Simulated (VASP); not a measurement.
# ZrAu (P4/mmm) in VASP: further runs

The runs below take ZrAu through single point, relaxation of cell and atoms, with PBEsol.

All numbers are computed with VASP 6.6.1; they aren't measurements. Logs are shortened: lines on timing, memory, paths and dates and some standing lists are left out, and cuts for length are marked.

### Step 1. The cell of the first run

Symmetry: P4/mmm, No. 123, tetragonal system. Conventional cell: a = 2.993 Å, b = 2.993 Å, c = 3.987 Å, α = 90.00°, β = 90.00°, γ = 90.00°. Within 3.8 Å of Zr (site symmetry 4/mmm) lie 8 Au at 2.91 Å and 4 Zr at 2.99 Å. Au (site symmetry 4/mmm) has 8 Zr at 2.91 Å and 4 Au at 2.99 Å within 3.8 Å.

### Step 2. Single point, PBEsol

Contents of INCAR:

```
SYSTEM = ZrAu
PREC = Accurate
ENCUT = 520
EDIFF = 1E-6
ISMEAR = 1
SIGMA = 0.1
LREAL = .FALSE.
LASPH = .TRUE.
NELM = 100
ALGO = Normal
ISIF = 2
LWAVE = .FALSE.
LCHARG = .FALSE.
GGA = PS
NBANDS = 18
```

Contents of KPOINTS:

```
regular mesh
0
G
  9 9 7
  0 0 0
```

Contents of POSCAR:

```
ZrAu
1.0
    2.9931682840      0.0000000000      0.0000000000
    0.0000000000      2.9931682840      0.0000000000
    0.0000000000      0.0000000000      3.9865651356
Zr Au
1 1
Direct
    0.0000000000      0.0000000000      0.0000000000
    0.5000000000      0.5000000000      0.5000000000
```

Potentials or basis: VASP PAW PBE potentials, release 64 (Zr_sv, Au).

The run is started by

```sh
$ cat potpaw_PBE.64/Zr_sv/POTCAR potpaw_PBE.64/Au/POTCAR > POTCAR
$ mpirun -np 1 vasp_std > vasp.out
```

OUTCAR:

```text
SYSTEM = ZrAu
   PREC = Accurate
   ENCUT = 520
   EDIFF = 1E-6
   ISMEAR = 1
   LREAL = .FALSE.
   LASPH = .TRUE.
   NELM = 100
   ISIF = 2
   GGA = PS

 ion  position               nearest neighbor table
   1  0.000  0.000  0.000-   2 2.91   2 2.91   2 2.91   2 2.91   2 2.91   2 2.91   2 2.91   2 2.91

   2  0.500  0.500  0.500-   1 2.91   1 2.91   1 2.91   1 2.91   1 2.91   1 2.91   1 2.91   1 2.91

  LATTYP: Found a simple tetragonal cell.
 ALAT       =     2.9931682840
 C/A-ratio  =     1.3318880722

  Lattice vectors:

 A1 = (   2.9931682840,   0.0000000000,   0.0000000000)
 A2 = (   0.0000000000,   2.9931682840,   0.0000000000)
 A3 = (   0.0000000000,   0.0000000000,   3.9865651356)

Analysis of symmetry for initial positions (statically):
=====================================================================
 Subroutine PRICEL returns:
 Original cell was already a primitive cell.

 Routine SETGRP: Setting up the symmetry group for a
 simple tetragonal supercell.

 Subroutine GETGRP returns: Found 16 space group operations
 (whereof 16 operations were pure point group operations)
 out of a pool of 16 trial point group operations.

The static configuration has the point symmetry D_4h.

Analysis of symmetry for dynamics (positions and initial velocities):
=====================================================================
 Subroutine PRICEL returns:
 Original cell was already a primitive cell.

 Routine SETGRP: Setting up the symmetry group for a
 simple tetragonal supercell.

 Subroutine GETGRP returns: Found 16 space group operations
 (whereof 16 operations were pure point group operations)
 out of a pool of 16 trial point group operations.

The dynamic configuration has the point symmetry D_4h.

 Subroutine INISYM returns: Found 16 space group operations
 (whereof 16 operations are pure point group operations),
 and found     1 'primitive' translations

----------------------------------------------------------------------------------------

                                     Primitive cell

  volume of cell :      35.7159

  direct lattice vectors                    reciprocal lattice vectors
     2.993168284  0.000000000  0.000000000     0.334094145  0.000000000  0.000000000
     0.000000000  2.993168284  0.000000000     0.000000000  0.334094145  0.000000000
     0.000000000  0.000000000  3.986565136     0.000000000  0.000000000  0.250842509

  length of vectors
     2.993168284  2.993168284  3.986565136     0.334094145  0.334094145  0.250842509

  position of ions in fractional coordinates (direct lattice)
     0.000000000  0.000000000  0.000000000
     0.500000000  0.500000000  0.500000000

[... 73 lines left out ...]
   LASPH  =      T    aspherical Exc in radial PAW
   ENCUT  =  520.0 eV  38.22 Ry    6.18 a.u.   5.57  5.57  7.41*2*pi/ulx,y,z
   NELM   =    100;   NELMIN=  2; NELMDL= -5     # of ELM steps
   EDIFF  = 0.1E-05   stopping-criterion for ELM
   LREAL  =      F    real-space projection
   EDIFFG = 0.1E-04   stopping-criterion for IOM
   NSW    =      0    number of steps for IOM
   IBRION =     -1    ionic relax: 0-MD 1-quasi-New 2-CG
   NFREE  =      0    steps in history (QN), initial steepest desc. (CG)
   ISIF   =      2    stress and relaxation
   ISYM   =      2    0-nonsym 1-usesym 2-fastsym
   POTIM  = 0.5000    time-step for ionic-motion
   TEBEG  =    0.0;   TEEND  =   0.0 temperature during run
   PSTRESS=    0.0 pullay stress
   NELECT =      23.0000    total number of electrons
   NUPDOWN=      -1.0000    fix difference up-down
   EMIN   =  10.00;   EMAX   =-10.00  energy-range for DOS
   EFERMI =   0.00;   METHOD = LEGACY
   ISMEAR =     1;   SIGMA  =   0.10  broadening in eV -4-tet -1-fermi 0-gaus
   EFERMI_NEDOS =   21; number of points for ismear=-14 and -15
   IALGO  =     38    algorithm
   IMIX   =      4    mixing-type and parameters
     AMIX     =   0.40;   BMIX     =  1.00
     AMIX_MAG =   1.60;   BMIX_MAG =  1.00
  volume/ion in A,a.u.               =      17.86       120.51
  Fermi-wavevector in a.u.,A,eV,Ry     =   1.413721  2.671545 27.192703  1.998607
  Thomas-Fermi vector in A             =   2.535337
   LORBIT       =      0    0 simple, 1 ext, 2 COOP (PROOUT), +10 PAW based schemes
   GGA     = PS    functional components
   LHFCALC =     F    Hartree Fock is set to
   AEXX    =    0.0000 exact exchange contribution
   IVDW    =     0    specifies the selected vdW correction
   LEPSILON=     F    determine dielectric tensor
   LRPA    =     F    only Hartree local field effects (RPA)
 non-spin polarized calculation
 Methfessel and Paxton  Order N= 1 SIGMA  =   0.10
  energy-cutoff  :      520.00
  volume of cell :       35.72
 maximum number of plane-waves:       979
 NGX is ok and might be reduce to    24
   NGX = 11   NGY = 11   NGZ = 15

 number of electron      23.0000003 magnetization

 Free energy of the ion-electron system (eV)
  ---------------------------------------------------
  ext. energy  EPLUGINS =         0.00000000
  ---------------------------------------------------
  free energy    TOTEN  =       -14.02894827 eV

  energy without entropy =      -14.02839880  energy(sigma->0) =      -14.02876511

 E-fermi :  10.7613     XC(G=0): -12.5716

 val. band max:       10.7602814655   @ k =   0.2222   0.1111   0.4286
 cond. band min:      10.7686946128   @ k =   0.3333   0.0000   0.2857
 fundamental gap:      0.0084131473
 Fermi energy:        10.7612986593

 k-point     1 :       0.0000    0.0000    0.0000
  band No.  band energies     occupation
      1     -37.8796      2.00000
      2     -16.0348      2.00000
      3     -15.4611      2.00000
      4     -15.4611      2.00000
      5       2.0904      2.00000
      6       4.2066      2.00000
[... 481 lines left out ...]
      5       4.6221      2.00000
      6       5.0175      2.00000
[... 10 lines left out ...]
     17      19.5647      0.00000
     18      22.3878      0.00000

 [... further k-points ...]
[... 5 lines left out ...]
  --------------------------------------------------------------------------------------
  -------------------------------------------------------------------------------------
  Total        2.2034686      2.2034686      2.1770193      0.0000000      0.0000000      0.0000000
  in kB       98.8453666     98.8453666     97.6588781      0.0000000      0.0000000      0.0000000
  external PRESSURE =      98.4498704 kB  Pullay stress =       0.0000000 kB

 VOLUME and BASIS-vectors are now :
 -----------------------------------------------------------------------------
  energy-cutoff  :      520.00
  volume of cell :       35.72
      direct lattice vectors                 reciprocal lattice vectors
     2.993168284  0.000000000  0.000000000     0.334094145  0.000000000  0.000000000
     0.000000000  2.993168284  0.000000000     0.000000000  0.334094145  0.000000000
     0.000000000  0.000000000  3.986565136     0.000000000  0.000000000  0.250842509

 POSITION                                       TOTAL-FORCE (eV/Angst)
 -----------------------------------------------------------------------------------
      0.00000      0.00000      0.00000         0.000000      0.000000      0.000000
      1.49658      1.49658      1.99328         0.000000      0.000000      0.000000
 -----------------------------------------------------------------------------------
    total drift:                                0.000000      0.000000     -0.000000

  FREE ENERGIE OF THE ION-ELECTRON SYSTEM (eV)
  ---------------------------------------------------
  free  energy   TOTEN  =       -14.0289482652 eV

  energy  without entropy=      -14.0283988018  energy(sigma->0) =      -14.02876511
```

OSZICAR:

```text
N       E                     dE             d eps       ncg     rms          rms(c)
DAV:   1     0.169670076327E+03    0.16967E+03   -0.12555E+04  2160   0.126E+03
DAV:   2    -0.947364095704E+01   -0.17914E+03   -0.17479E+03  2534   0.331E+02
DAV:   3    -0.152017715505E+02   -0.57281E+01   -0.56571E+01  3164   0.524E+01
DAV:   4    -0.153076039942E+02   -0.10583E+00   -0.10549E+00  2596   0.628E+00
DAV:   5    -0.153097917045E+02   -0.21877E-02   -0.21874E-02  2902   0.749E-01    0.169E+01
DAV:   6    -0.142890677452E+02    0.10207E+01   -0.56920E+00  2294   0.166E+01    0.813E+00
DAV:   7    -0.140642860883E+02    0.22478E+00   -0.72478E-01  2364   0.673E+00    0.330E+00
DAV:   8    -0.140314330638E+02    0.32853E-01   -0.10879E-01  2556   0.250E+00    0.105E+00
DAV:   9    -0.140306812865E+02    0.75178E-03   -0.25630E-02  2390   0.136E+00    0.249E-01
DAV:  10    -0.140289417610E+02    0.17395E-02   -0.62228E-03  2310   0.640E-01    0.343E-02
DAV:  11    -0.140289474672E+02   -0.57062E-05   -0.12645E-04  2488   0.814E-02    0.108E-02
DAV:  12    -0.140289487744E+02   -0.13072E-05   -0.34441E-06  2506   0.147E-02    0.545E-03
DAV:  13    -0.140289482652E+02    0.50924E-06   -0.13610E-06  1518   0.105E-02
   1 F= -.14028948E+02 E0= -.14028765E+02  d E =-.549463E-03
```

stdout:

```text
POSCAR found type information on POSCAR ZrAu
 POSCAR found :  2 types and       2 ions
 scaLAPACK will be used
 -----------------------------------------------------------------------------
|                                                                             |
|                                                                             |
|     You enforced a specific xc type in the INCAR file but a different       |
|     I HOPE YOU KNOW WHAT YOU ARE DOING!                                     |
|                                                                             |
 -----------------------------------------------------------------------------

 LDA part: xc-table for (Slater+PW92), standard interpolation
 POSCAR, INCAR and KPOINTS ok, starting setup
 FFT: planning ... GRIDC
 FFT: planning ... GRID_SOFT
 FFT: planning ... GRID
 WAVECAR not read
 entering main loop
```

Wall time 16 s (1 thread of Intel Xeon Platinum 8488C (Sapphire Rapids), shared host); peak memory 0.17 GiB.

Results:

* Free energy: -14.0289 eV
* Pressure: 9.8 GPa
* Band gap on the k mesh: zero (an odd number of electrons rules out a gap without spin polarisation)

Stress tensor (GPa, compression positive):
```
9.88 0.00 0.00
0.00 9.88 0.00
0.00 0.00 9.77
```

Levels at points of the mesh, in eV from the Fermi level:
```tsv
k point	band 9	band 10	band 11	band 12	band 13	band 14	band 15	band 16
(0.00, 0.00, 0.00)	-4.61	-3.68	-0.71	0.49	2.88	4.37	4.37	5.16
```

Caveat: the cell stands under pressure; the PAW data sets were made with another functional, which shifts forces and pressure a little; spin-orbit coupling is left out, which moves the levels of the heavy elements.

### Step 3. Relaxation of cell and atoms, PBEsol, target pressure -2 GPa, at which the enthalpy is minimised

This run uses another cell than the first one, of 19.63 Å³/atom.

Contents of INCAR:

```
PREC = Accurate
ENCUT = 600
EDIFF = 1E-7
ISMEAR = 1
SIGMA = 0.1
LREAL = False
LASPH = True
NELM = 60
ALGO = Normal
ISIF = 3
LWAVE = False
LCHARG = False
GGA = PS
IBRION = 2
NSW = 50
EDIFFG = -0.01
PSTRESS = -20.0
```

Contents of KPOINTS:

```
Automatic mesh
0
Gamma
  9 9 7
```

Contents of POSCAR:

```
ZrAu
1.0
    3.1656557200      0.0000000000      0.0000000000
    0.0000000000      3.1656557200      0.0000000000
    0.0000000000      0.0000000000      3.9175442800
Zr Au
1 1
Direct
    0.0000000000      0.0000000000      0.0000000000
    0.5000000000      0.5000000000      0.5000000000
```

Potentials or basis: VASP PAW PBE potentials, release 64 (Zr_sv, Au).

The run is started by

```sh
$ cat potpaw_PBE.64/Zr_sv/POTCAR potpaw_PBE.64/Au/POTCAR > POTCAR
$ mpirun -np 1 vasp_std > vasp.out
```

OUTCAR:

```text
PREC = Accurate
   ENCUT = 600
   EDIFF = 1E-7
   ISMEAR = 1
   LREAL = False
   LASPH = True
   NELM = 60
   ISIF = 3
   GGA = PS
   IBRION = 2
   NSW = 50
   EDIFFG = -0.01
   PSTRESS = -20.0

 ion  position               nearest neighbor table
   1  0.000  0.000  0.000-   2 2.97   2 2.97   2 2.97   2 2.97   2 2.97   2 2.97   2 2.97   2 2.97

   2  0.500  0.500  0.500-   1 2.97   1 2.97   1 2.97   1 2.97   1 2.97   1 2.97   1 2.97   1 2.97

  LATTYP: Found a simple tetragonal cell.
 ALAT       =     3.1656557200
 C/A-ratio  =     1.2375143182

  Lattice vectors:

 A1 = (   3.1656557200,   0.0000000000,   0.0000000000)
 A2 = (   0.0000000000,   3.1656557200,   0.0000000000)
 A3 = (   0.0000000000,   0.0000000000,   3.9175442800)

Analysis of symmetry for initial positions (statically):
=====================================================================
 Subroutine PRICEL returns:
[... 228 lines left out ...]
      7       3.8057      2.00000
      8       5.4946      2.00000
      9       5.4946      2.00000
     10       6.2387      2.00000
     11       9.5945      2.00000
     12      10.6376     -0.00000
     13      13.2826      0.00000
     14      14.0560      0.00000
[... 680 lines left out ...]
--------------------------------------- Ionic step        9  -------------------------------------------

 number of electron      23.0000002 magnetization

 Free energy of the ion-electron system (eV)
  ---------------------------------------------------
  ext. energy  EPLUGINS =         0.00000000
  ---------------------------------------------------
  free energy    TOTEN  =       -14.08948661 eV

  energy without entropy =      -14.08873085  energy(sigma->0) =      -14.08923469

 E-fermi :   9.7946     XC(G=0): -12.1821

 val. band max:        9.7899773701   @ k =   0.2222   0.1111   0.4286
 cond. band min:       9.8158227897   @ k =   0.2222   0.2222   0.1429
 fundamental gap:      0.0258454196
 Fermi energy:         9.7946423410

 k-point     1 :       0.0000    0.0000    0.0000
  band No.  band energies     occupation
      1     -39.0628      2.00000
      2     -17.1866      2.00000
      3     -16.7169      2.00000
      4     -16.7169      2.00000
      5       1.5286      2.00000
      6       3.6588      2.00000
      7       3.6818      2.00000
      8       5.3699      2.00000
      9       5.3699      2.00000
     10       6.1619      2.00000
     11       9.1673      2.00000
     12      10.1964     -0.00000
     13      12.5228      0.00000
     14      13.7333      0.00000
[... 448 lines left out ...]
  energy  without entropy=      -14.0887308456  energy(sigma->0) =      -14.08923469

  enthalpy is  TOTEN    =       -14.5688550775 eV   P V=       -0.4793684662

 reached required accuracy - stopping structural energy minimisation
```

OSZICAR:

```text
N       E                     dE             d eps       ncg     rms          rms(c)
DAV:   1     0.184326484862E+03    0.18433E+03   -0.13631E+04  1800   0.166E+03
DAV:   2    -0.834957671967E+01   -0.19268E+03   -0.18991E+03  2207   0.386E+02
DAV:   3    -0.151119733683E+02   -0.67624E+01   -0.66945E+01  2798   0.635E+01
[... 87 lines left out ...]
DAV:   4    -0.140894845722E+02    0.67383E-05   -0.67827E-05  2728   0.618E-02    0.274E-02
DAV:   5    -0.140894868318E+02   -0.22596E-05   -0.63835E-06  2780   0.178E-02    0.867E-03
DAV:   6    -0.140894868489E+02   -0.17072E-07   -0.39803E-06  2798   0.123E-02    0.287E-03
DAV:   7    -0.140894866555E+02    0.19342E-06   -0.14242E-07  1421   0.351E-03    0.765E-04
DAV:   8    -0.140894866114E+02    0.44125E-07   -0.13609E-08   921   0.139E-03
   9 F= -.14568855E+02 E0= -.14568603E+02  d E =-.202603E-04
```

CONTCAR:

```text
ZrAu
   1.00000000000000
     3.0777042250604407    0.0000000000000000    0.0000000000000000
     0.0000000000000000    3.0777042250604407   -0.0000000000000000
     0.0000000000000000    0.0000000000000000    4.0541170844131624
  Zr              Au
     1     1
Direct
     0.0000000000000000    0.0000000000000000    0.0000000000000000
     0.5000000000000000    0.5000000000000000    0.5000000000000000

  0.00000000E+00  0.00000000E+00  0.00000000E+00
  0.00000000E+00  0.00000000E+00  0.00000000E+00
```

It took 2.8 min on 1 thread of AMD EPYC 9R14 (Zen 4), shared host; peak memory 0.18 GiB.

What came out:

```
Free energy                                                : -14.0895 eV
Relaxed volume                                             : 19.20 Å³/atom
Relaxed cell                                               : a = 3.078 Å, b = 3.078 Å, c = 4.054 Å, α = 90.00°, β = 90.00°, γ = 90.00°
Space group after relaxing (to 0.1 Å)                      : P4/mmm (No. 123)
Energy change on relaxing (the run minimises the enthalpy) : -19.6 meV/atom
Ionic steps                                                : 9
Pressure after relaxing                                    : -2.0 GPa
Band gap on the k mesh                                     : zero (an odd number of electrons rules out a gap without spin polarisation)
```

Step by step:
```csv
step,energy change (eV),largest force (eV/Å),pressure (GPa),volume (Å³)
1,0.0000,0.0000,-4.25,39.26
2,-0.0304,0.0000,1.16,37.71
3,-0.0274,0.0000,-0.58,38.17
4,-0.0376,0.0000,-1.66,38.35
5,-0.0369,0.0000,-2.45,38.50
6,-0.0388,0.0000,-2.13,38.44
7,-0.0387,0.0000,-2.16,38.44
8,-0.0399,0.0000,-1.81,38.34
9,-0.0392,0.0000,-2.02,38.40
```

Final structure:
```yaml
crystal:
  lattice:
    - [3.07770, 0.00000, 0.00000]
    - [0.00000, 3.07770, 0.00000]
    - [0.00000, 0.00000, 4.05412]
  atoms:
    - { symbol: Zr, position: [0.00000, 0.00000, 0.00000] }
    - { symbol: Au, position: [0.50000, 0.50000, 0.50000] }
```

Levels at points of the mesh, in eV from the Fermi level:
| k point | band 8 | band 9 | band 10 | band 11 | band 12 | band 13 | band 14 | band 15 |
| --- | --- | --- | --- | --- | --- | --- | --- | --- |
| (0.00, 0.00, 0.00) | -4.42 | -4.42 | -3.63 | -0.63 | 0.40 | 2.73 | 3.94 | 3.94 |

Caveat: the cell is relaxed towards a set pressure, so the run minimises the enthalpy, not the energy; the PAW data sets were made with another functional, which shifts forces and pressure a little; spin-orbit coupling is left out, which moves the levels of the heavy elements.

### Step 4. Single point, PBEsol

This run uses another cell than the first one, of 18.36 Å³/atom.

Contents of INCAR:

```
  PREC = Accurate
  ENCUT = 520
  EDIFF = 1E-6
  ISMEAR = 1
  SIGMA = 0.1
  LREAL = False
  LASPH = True
  NELM = 80
  ALGO = Normal
  ISIF = 2
  LWAVE = False
  LCHARG = False
  GGA = PS
  NBANDS = 18
```

KPOINTS is that of step 3.

Contents of POSCAR:

```
ZrAu
1.0
    3.0258622265      0.0000000000      0.0000000000
    0.0000000000      3.0258622265      0.0000000000
    0.0000000000      0.0000000000      4.0105710115
Zr Au
1 1
Direct
    0.0000000000      0.0000000000      0.0000000000
    0.5000000000      0.5000000000      0.5000000000
```

The run is started by

```sh
$ cat potpaw_PBE.64/Zr_sv/POTCAR potpaw_PBE.64/Au/POTCAR > POTCAR
$ mpirun -np 1 vasp_std > vasp.out
```

It took 15 s on 1 thread of Intel Xeon 6975P-C (Granite Rapids), shared host; peak memory 0.17 GiB.

It converged, with:

- Free energy: -14.0755 eV
- Pressure: 4.8 GPa
- Band gap on the k mesh: zero (an odd number of electrons rules out a gap without spin polarisation)

Stress tensor (GPa, compression positive):
```
4.86 0.00 0.00
0.00 4.86 0.00
0.00 0.00 4.78
```

Levels at points of the mesh, in eV from the Fermi level:
```tsv
k point	band 8	band 9	band 10	band 11	band 12	band 13	band 14	band 15	band 16	band 17
(0.00, 0.00, 0.00)	-4.54	-4.54	-3.67	-0.67	0.46	2.83	4.20	4.20	4.95	9.33
```

Caveat: the cell stands under pressure; the PAW data sets were made with another functional, which shifts forces and pressure a little; spin-orbit coupling is left out, which moves the levels of the heavy elements.

### Step 5. Overview

| task | cell | cutoff (eV) | gap on the mesh (eV) | pressure (GPa) |
| --- | --- | --- | --- | --- |
| single point | a = 2.993, b = 2.993, c = 3.987 Å, 2 atoms | 520 | none | 9.8 |
| relaxation of cell and atoms | relaxed to -2 GPa from a = 3.166, b = 3.166, c = 3.918 Å, 2 atoms | 600 | none | -2.0 |
| single point | a = 3.026, b = 3.026, c = 4.011 Å, 2 atoms | 520 | none | 4.8 |

Alike in all rows: level PBEsol; potentials or basis VASP PAW PBE potentials, release 64 (Zr_sv, Au); no spin polarisation; k mesh 9 × 9 × 7; smearing methfessel-paxton 0.1 eV.

Caveats: the PAW data sets were made with another functional, which shifts forces and pressure a little; spin-orbit coupling is left out, which moves the levels of the heavy elements; the cell stands under pressure (at least some runs); the cell is relaxed towards a set pressure, so the run minimises the enthalpy, not the energy (at least some runs).

Absolute energies hang on the potentials; compare differences alone.

The gap in the log of VASP goes by the Fermi energy; the results here count the filled bands.